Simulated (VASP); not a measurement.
Wanted: the native input for a VASP 6.6.1 run.

| Item | Value |
| --- | --- |
| Task | single point |
| Functional | PBE |
| Potentials or basis | VASP PAW PBE potentials, release 64 (Au, La, Mg) |
| Cutoff | 520 eV |
| k mesh | 2 × 3 × 2 |
| Occupations | methfessel-paxton, width 0.15 eV |
| Spin | no spin polarisation |
| Dipole correction | no |
| Further INCAR settings | LREAL = Auto; ALGO = Fast; EDIFF = 1e-06; NBANDS = 64 |

The structure of La4Mg7Au4 (a cell with a defect) lies in POSCAR:

```
La4Mg7Au4
1.0
    9.0220180000     -0.0000004300      0.0000000000
    2.2555042500     -5.2977201100      0.0000000000
    0.0000000000      0.0000000000     -8.0809540000
Au La Mg
4 4 7
Direct
    0.3982075986      0.4338439519      0.7819914579
    0.1012758868      0.5694700539      0.2181466446
    0.8787370188      0.4651056626      0.7406924974
    0.6172444060      0.5372922079      0.2632100121
    0.0289130560      0.8839073961      0.7715838996
    0.4712828480      0.1083694090      0.2229959483
    0.5134508171      0.8696017690      0.7176647708
    0.9866405639      0.1406492907      0.2822249700
    0.1701204564      0.2929403394      0.9289670502
    0.3290396546      0.7069480419      0.0686322432
    0.2824792792      0.5614575358      0.4784221021
    0.6866424645      0.2955238616      0.9527897325
    0.8316345532      0.7205568741      0.4415910547
    0.8134000192      0.7095368521      0.0488712100
    0.6732319891      0.2817245305      0.5598528342
```

One way to write it, as run:

INCAR

```
PREC = Accurate ; ENCUT = 520
EDIFF = 1E-6 ; ISMEAR = 1
SIGMA = 0.15 ; LREAL = Auto
LASPH = True ; NELM = 100
ALGO = Fast ; ISIF = 2
LWAVE = False ; LCHARG = False
GGA = PE ; NBANDS = 64
```

KPOINTS

```
Automatic mesh
0
Gamma
  2 3 2
```

Potentials or basis: VASP PAW PBE potentials, release 64 (Au, La, Mg).

Launch:

```console
$ cat potpaw_PBE.64/Au/POTCAR potpaw_PBE.64/La/POTCAR potpaw_PBE.64/Mg/POTCAR > POTCAR
$ mpirun -np 1 vasp_std > vasp.out
```

Results of the run:

The pressure is 0.8 GPa, the largest force is 0.310 eV/Å and the band gap on the k mesh is none (metal or under the smearing width).

Caveat: the k mesh is coarse (spacing up to 0.40 Å⁻¹), so the values aren't converged.

Run time: 16 min on 1 thread of AMD EPYC 9R45 (Zen 5), with other jobs on the host, peak memory 0.51 GiB.
